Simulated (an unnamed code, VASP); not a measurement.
# HgBr (Kuzminite) in two plane-wave programs

One calculation is typed for both programs; each brings its own data sets and cutoff. How far apart do they land?

Calculated with the unnamed code; plane waves, with VASP 6.6.1 beside it; zone-centre phonons at PBEsol and zone-centre phonons at r2SCAN.

The database entry behind the starting cell is an old determination (1926), so it need not match the best structure at ambient conditions.

In doubt: the program warns that the response may not be converged on this k-mesh, which bears on the force constants and all frequencies.

## (1) Starting point

The structure is tetragonal, space group I4/mmm (No. 139). The conventional cell has a = 4.603 Å, b = 4.603 Å, c = 11.221 Å, α = 90.00°, β = 90.00°, γ = 90.00°. Hg has 5 Br at 2.58 to 3.28 Å and 1 Hg at 2.59 Å nearest. Nearest to Br lie 5 Hg at 2.58 to 3.28 Å. Farther neighbours and most contacts between anions are not listed.

## (2) the unnamed code: zone-centre phonons, PBEsol

The unnamed code runs on its default PAW (the set named soft_2) files.

Second derivatives magnify differences that forces hide, and they need a tight electronic threshold.

Input file input.yaml:

```yaml
crystal:
  lattice:
    - [-2.3012768394, 2.3012768394, 5.6105694391]
    - [2.3012768394, -2.3012768394, 5.6105694391]
    - [2.3012768394, 2.3012768394, -5.6105694391]
  atoms:
    - { symbol: Hg, position: [0.88443755, 0.88443755, 0.0] }
    - { symbol: Hg, position: [0.11556245, 0.11556245, 0.0] }
    - { symbol: Br, position: [0.6547355205, 0.6547355205, 0.0] }
    - { symbol: Br, position: [0.3452644795, 0.3452644795, 0.0] }
hamiltonian:
  xc: pbesol
  pseudopotentials: { kind: paw }
kpoints:
  mp_grid: { grid: [6, 6, 6] }
scf:
  occupations: { method: fixed }
phonons:
  method: dfpt
  qpoints: [[0, 0, 0]]
  dielectric: true
  rigid_motions: translations
```

On the command line:

```bash
$ dft run input.yaml --threads 4 --pin off --max-ram 9216MiB --backend cpu --events-out ev --progress --plain --runs-dir out
```

Numbers of over 12 decimals in the logs are rounded to 6 here.

Log:

```text
Engine: dft, aarch64-unknown-linux-gnu
Pseudopotentials: kind: paw
Pseudopotential: Hg, paw, valence charge 20, recommended cutoff 420 eV (normal), Hg.paw
Pseudopotential: Br, paw, valence charge 7, recommended cutoff 420 eV (normal), Br.paw
Functional definition: PBEsol
  exchange = pbesol_x
  correlation = pbesol_c
Crystal: 4 atoms, lattice volume = 118.851 Å³
Basis set: ecut = 420 eV, 2355 PW (Γ), exchange–correlation on 90×90×90 points (8 copies of the dense FFT grid, shifted against one another)
Bands: 33, of which v1, the nominal top of the filled ones, is band 27 counted from 1 (26 counted from 0)
Symmetry: 16 space group operations
k-points: 68 of 216 (irreducible under 2 space group operations, time reversal used)
Non-local potential: Hg, projectors of the file, l = 0: 3, l = 1: 2, l = 2: 2, l = 3: 1
Non-local potential: Br, projectors of the file, l = 0: 2, l = 1: 2, l = 2: 2
PAW form: soft (Blöchl's): semilocal exchange-correlation on the pseudo side does not see the compensation charge
PAW frozen core: Hg, regenerated for the run's functional, and the local potential with it (the file was generated under x = pbe(κ = 0.804, μ = 0.219515), c = pbe(β = 0.066725))
PAW frozen core: Br, regenerated for the run's functional, and the local potential with it (the file was generated under x = pbe(κ = 0.804, μ = 0.219515), c = pbe(β = 0.066725))
PAW one-centre angular grid: Hg, 590 points (default); XC on 64 Gauss nodes
PAW one-centre angular grid: Br, 110 points (default); XC on 64 Gauss nodes
Initial density: superposition of atomic densities (neutral atoms: chi_scale 0, normalization atom), corrected by the library's trained network
Initial wavefunctions: pseudopotential atomic-orbital guess
Functional: x = pbesol(κ = 0.804, μ = 0.123457), c = pbesol(β = 0.046)
SCF iter   1: F=—  HF=-32810.572173 eV  |F-HF|=—  |Δ(HF+E_count)|=         —  Δρ=2.43e-3  dr2=9.52e-3  ethr=1.77e-3  ⟨swp⟩=5.0  Hψ=8001  notcnv=0  defer=248
preconditioner: auto → Resta (q_TF=auto, 2.392 Å⁻¹)  ε∞=4.9  [insulator: Δε(μ)=1.762 eV  Ē_g=10.616 eV  n_scr=32 (ndim 8)  ℏωp=21.0 eV  f_vac=0.077  ε∞_Penn≈4.9]
SCF iter   2: F=—  HF=-32810.571614 eV  |F-HF|=—  |Δ(HF+E_count)|=   5.59e-4  Δρ=1.27e-3  dr2=2.71e-3  ethr=1.76e-5  ⟨swp⟩=3.1  Hψ=4985  notcnv=0  defer=270
SCF iter   3: F=—  HF=-32810.571140 eV  |F-HF|=—  |Δ(HF+E_count)|=   4.74e-4  Δρ=2.85e-4  dr2=1.10e-4  ethr=5.01e-6  ⟨swp⟩=2.0  Hψ=3567  notcnv=0  defer=270
SCF iter   4: F=—  HF=-32810.571168 eV  |F-HF|=—  |Δ(HF+E_count)|=   2.71e-5  Δρ=1.19e-4  dr2=2.31e-5  ethr=2.04e-7  ⟨swp⟩=2.2  Hψ=3162  notcnv=0  defer=233
SCF iter   5: F=—  HF=-32810.571193 eV  |F-HF|=—  |Δ(HF+E_count)|=   2.51e-5  Δρ=2.95e-5  dr2=1.71e-6  ethr=4.28e-8  ⟨swp⟩=2.1  Hψ=3210  notcnv=0  defer=197
SCF iter   6: F=—  HF=-32810.571119 eV  |F-HF|=—  |Δ(HF+E_count)|=   7.39e-5  Δρ=9.80e-6  dr2=1.41e-7  ethr=3.16e-9  ⟨swp⟩=2.0  Hψ=3422  notcnv=0  defer=122
SCF iter   7: F=—  HF=-32810.571119 eV  |F-HF|=—  |Δ(HF+E_count)|=   2.83e-7  Δρ=2.19e-6  dr2=5.09e-9  ethr=2.62e-10  ⟨swp⟩=2.0  Hψ=3338  notcnv=0  defer=122
SCF iter   8: F=—  HF=-32810.571119 eV  |F-HF|=—  |Δ(HF+E_count)|=   6.79e-9  Δρ=4.88e-7  dr2=4.21e-10  ethr=9.43e-12  ⟨swp⟩=2.4  Hψ=3831  notcnv=0  defer=122
SCF iter   9: F=-32810.571119 eV  HF=-32810.571119 eV  |F-HF|=6.55e-11  |Δ(HF+E_count)|=  3.57e-10  Δρ=1.21e-7  dr2=3.11e-11  ethr=1.00e-12  ⟨swp⟩=13.7  Hψ=16059  notcnv=0
SCF 1 converged in 9 iterations: F = -32810.571119 eV  dr2 = 3.11e-11
  greatest PAW one-centre occupation: 1.000 electrons in one spin orbital (limit 2), on the Hg atom at site 1 (counted from 0), in its partial waves of l = 0
NSCF: frozen V_eff on 3 k-points
DFPT response loops at Γ: preconditioner auto → Resta (q_TF=auto, 2.392 Å⁻¹)  ε∞=5.8 (no band partly filled); β = 1.00, the filter's whole step (`scf.mixing.beta` (0.50) is not read by the response loops at its default; to damp them type it under 1.00, their step now; it binds the ground state too); Broyden in place of MSR1
── the response to a field inside a basis, on 6×6×6 k-points: an SCF that follows is theirs, and a resumed run solves both again ──
Bands: 28, of which v1, the nominal top of the filled ones, is band 27 counted from 1 (26 counted from 0)
k-points: 28 of 216
Initial density: handed on by an earlier stage of this run
Initial wavefunctions: pseudopotential atomic-orbital guess (no wavefunctions were taken with the density)
Eigensolver: Dense (28 Hₖ)
SCF iter   1: F=—  HF=-32810.551359 eV  |F-HF|=—  |Δ(HF+E_count)|=         —  Δρ=1.67e-4  dr2=5.92e-6  ethr=1.00e-1
preconditioner: auto → Resta (q_TF=auto, 2.392 Å⁻¹)  ε∞=8.2  [insulator: Δε(μ)=1.883 eV  Ē_g=7.803 eV  n_scr=32 (ndim 8)  ℏωp=21.0 eV  f_vac=0.068  ε∞_Penn≈8.2]
SCF iter   2: F=—  HF=-32810.551364 eV  |F-HF|=—  |Δ(HF+E_count)|=   5.01e-6  Δρ=8.62e-5  dr2=1.61e-6  ethr=1.10e-8
SCF iter   3: F=-32810.551366 eV  HF=-32810.551366 eV  |F-HF|=5.25e-8  |Δ(HF+E_count)|=   2.41e-6  Δρ=9.84e-6  dr2=5.35e-8  ethr=2.99e-9
SCF 1 converged in 3 iterations: F = -32810.551366 eV  dr2 = 5.35e-8
DFPT response loops at Γ: preconditioner auto → Resta (q_TF=auto, 2.392 Å⁻¹)  ε∞=5.6 (no band partly filled); β = 1.00, the filter's whole step (`scf.mixing.beta` (0.50) is not read by the response loops at its default; to damp them type it under 1.00, their step now; it binds the ground state too); Broyden in place of MSR1
WARN: field response: ε∞ stands inside a basis, on 6×6×6 points; the force constants stand on the 6×6×6 k-mesh, whose period is 13.75 times the interband length at k = (0.3333, 0.3333, -0.3333), direct gap 2.501 eV, under 14: take them and everything formed from them as unconverged, and compare with a denser kpoints.mp_grid
SCF converged after 9 iterations
Free energy (F): -32810.571119 eV
Harris-Foulkes:  -32810.571119 eV  (|F-HF|=6.55e-11)
Internal energy: -32810.571119 eV  (E = F + TS)
E sigma→0 (E₀):  -32810.571119 eV
Fermi energy:    6.113625 eV
--- Per-component energies (eV) ---
  E_band       = -1061.062296
  E_kinetic    = 1472.575096
  E_local      = -7506.347953  (includes V_loc(G=0)·N_el)
  E_nonlocal   = 295.065932
  E_hartree    = 3158.910475
  E_xc         = -958.380163
  E_vxc        = -727.711669  (∫ρ·V_xc dr)
  E_paw        = -24008.159276  (= ΣΔE_a)
  E_vpaw       = -912.466383  (= ΣTr[D̂ρ^β])
  E_aug_tail   = 0.001810  (compensation charges beyond the density's cutoff)
  E_ewald      = -5265.078882
  E_core_change = 0.841843  (= ΣΔE_core)
  E_smearing   = -0.000000  (= −TS)
  E_closure    = -0.000000  (closes the sum)
  Σ components = -32810.571119   (vs F -32810.571119, Δ=0.00e0)
--- Band table (eV; the first three rows and the last of 68) ---
  k-point 0: bands = [... 23 lower, 4.3239, 4.3239, 4.7921, 4.7921, 9.0477, 11.9556, 11.9556, 12.8070, ... 2 higher]
  k-point 1: bands = [... 23 lower, 4.1618, 4.6929, 5.1401, 5.5901, 9.2303, 10.4084, 11.2786, 13.2065, ... 2 higher]
  k-point 2: bands = [... 23 lower, 3.8358, 4.4337, 4.8894, 5.4419, 9.2897, 10.8496, 11.1810, 12.4775, ... 2 higher]
  k-point 67: bands = [... 23 lower, 3.8249, 5.0695, 5.0695, 5.3475, 8.3984, 11.3122, 12.4889, 13.3406, ... 2 higher]
--- Phonons (Γ-DFPT): 4 representative perturbations + reference, on 68 of 216 k-points (Σ response iterations 12) ---
  k mesh reduced under 2 symmetry operations, with k and −k counted as one. Each operation leaves every solved perturbation unchanged. A smaller set is not considered because the run solves the response to a homogeneous field
  ASR residual: 5.749e-5 → 0.000e0 eV/Å²; symmetrization residual: 1.603e-5 eV/Å²
  ASR residual per site (eV/Å²): 5.75e-5 5.75e-5 1.47e-5 1.47e-5
  Γ frequencies (cm⁻¹): 0.00 0.00 0.00 32.65 32.65 41.90 41.90 87.07 87.07 120.87 151.15 202.29
  ε∞ (high-frequency dielectric tensor):
        5.140395     0.000000     0.000000
        0.000000     5.140395     0.000000
        0.000000     0.000000     9.574589
  ε⁰ (static dielectric tensor: ions relaxed, cell fixed):
       22.402211    -0.000000     0.000000
       -0.000000    22.402211     0.000000
        0.000000     0.000000    13.682299
  ε⁰ − ε∞ (ionic part):
       17.261816    -0.000000     0.000000
       -0.000000    17.261816     0.000000
        0.000000     0.000000     4.107709
  softest optical mode at Γ: 32.65 cm⁻¹; the repairs (sum rule, projections) moved no ω² at Γ by more than (0.86 cm⁻¹)²
  Born effective charges Z* (e; rows j = field, columns β = displacement):
    site 0:
         1.44598    0.00000    0.00000
         0.00000    1.44598    0.00000
         0.00000    0.00000    2.54485
    site 1:
         1.44598    0.00000   -0.00000
         0.00000    1.44598    0.00000
        -0.00000   -0.00000    2.54485
    site 2:
        -1.44598    0.00000    0.00000
         0.00000   -1.44598    0.00000
        -0.00000   -0.00000   -2.54485
    site 3:
        -1.44598   -0.00000   -0.00000
        -0.00000   -1.44598   -0.00000
         0.00000   -0.00000   -2.54485
  Z* charge neutrality: 5.259e-3 e pre-enforcement
  solved inside a basis spanned on kpoints, on 6×6×6 k-points, its susceptibility summed on 10×10×12: ε∞ is read to err by 3.4e-2, Z* by 2.3e-2 e (field_mesh: kpoints solves on kpoints); Z* is corrected for what the basis lacks
  optical modes at Γ without the LO–TO term, one row a degenerate level:
      ω (cm⁻¹)  modes    IR ((D/Å)²/amu)
         32.65      2             0.0000
         41.90      2             3.3767
         87.07      2             0.0000
[...]
optical modes at Γ + LO–TO along q̂ = [1.0000, 0.0000, 0.0000]:
      ω (cm⁻¹)  modes    IR ((D/Å)²/amu)
[...]
optical modes at Γ + LO–TO along q̂ = [0.0000, 1.0000, 0.0000]:
      ω (cm⁻¹)  modes    IR ((D/Å)²/amu)
[...]
151.15      1             5.2295
        202.29      1             0.0000
  optical modes at Γ + LO–TO along q̂ = [0.0000, 0.0000, 1.0000]:
      ω (cm⁻¹)  modes    IR ((D/Å)²/amu)
         32.65      2             0.0000
         41.90      2             3.3767
         87.07      2             0.0000
        120.87      1             0.0000
        180.69      1             5.2295
        202.29      1             0.0000
--- Phonons (arbitrary-q DFPT): 1 explicit q-point ---
  q = [0, 0, 0] (of the zone-centre solve; hermiticity 1.83e-6, symmetrization 9.14e-7): -0.00 -0.00 -0.00 32.65 32.65 41.90 41.90 87.07 87.07 120.87 151.15 202.29
  sum rule: each row above includes the acoustic sum rule's correction from the zone centre's row sums; it moved no ω² by more than (0.28 cm⁻¹)²
```

Elapsed: 1.9 min, on 4 threads of Arm Neoverse V1, shared host; peak memory 1.3 GiB; 7.2 min of CPU time.

(Continued in part 2 of 3.)

[Lines on the potential files, build, host, timing and source positions are cut from VASP's logs without a mark.]

[Logs are printed without paths, hosts, clocks, repeated set-up lines and the standing remarks that a program may print on its own settings, such as how far it seeks lower states.]

[Hosts, paths, dates, database ids (printed as entryN), source tags and the programs' standing remarks are cut or masked in the printed files.]
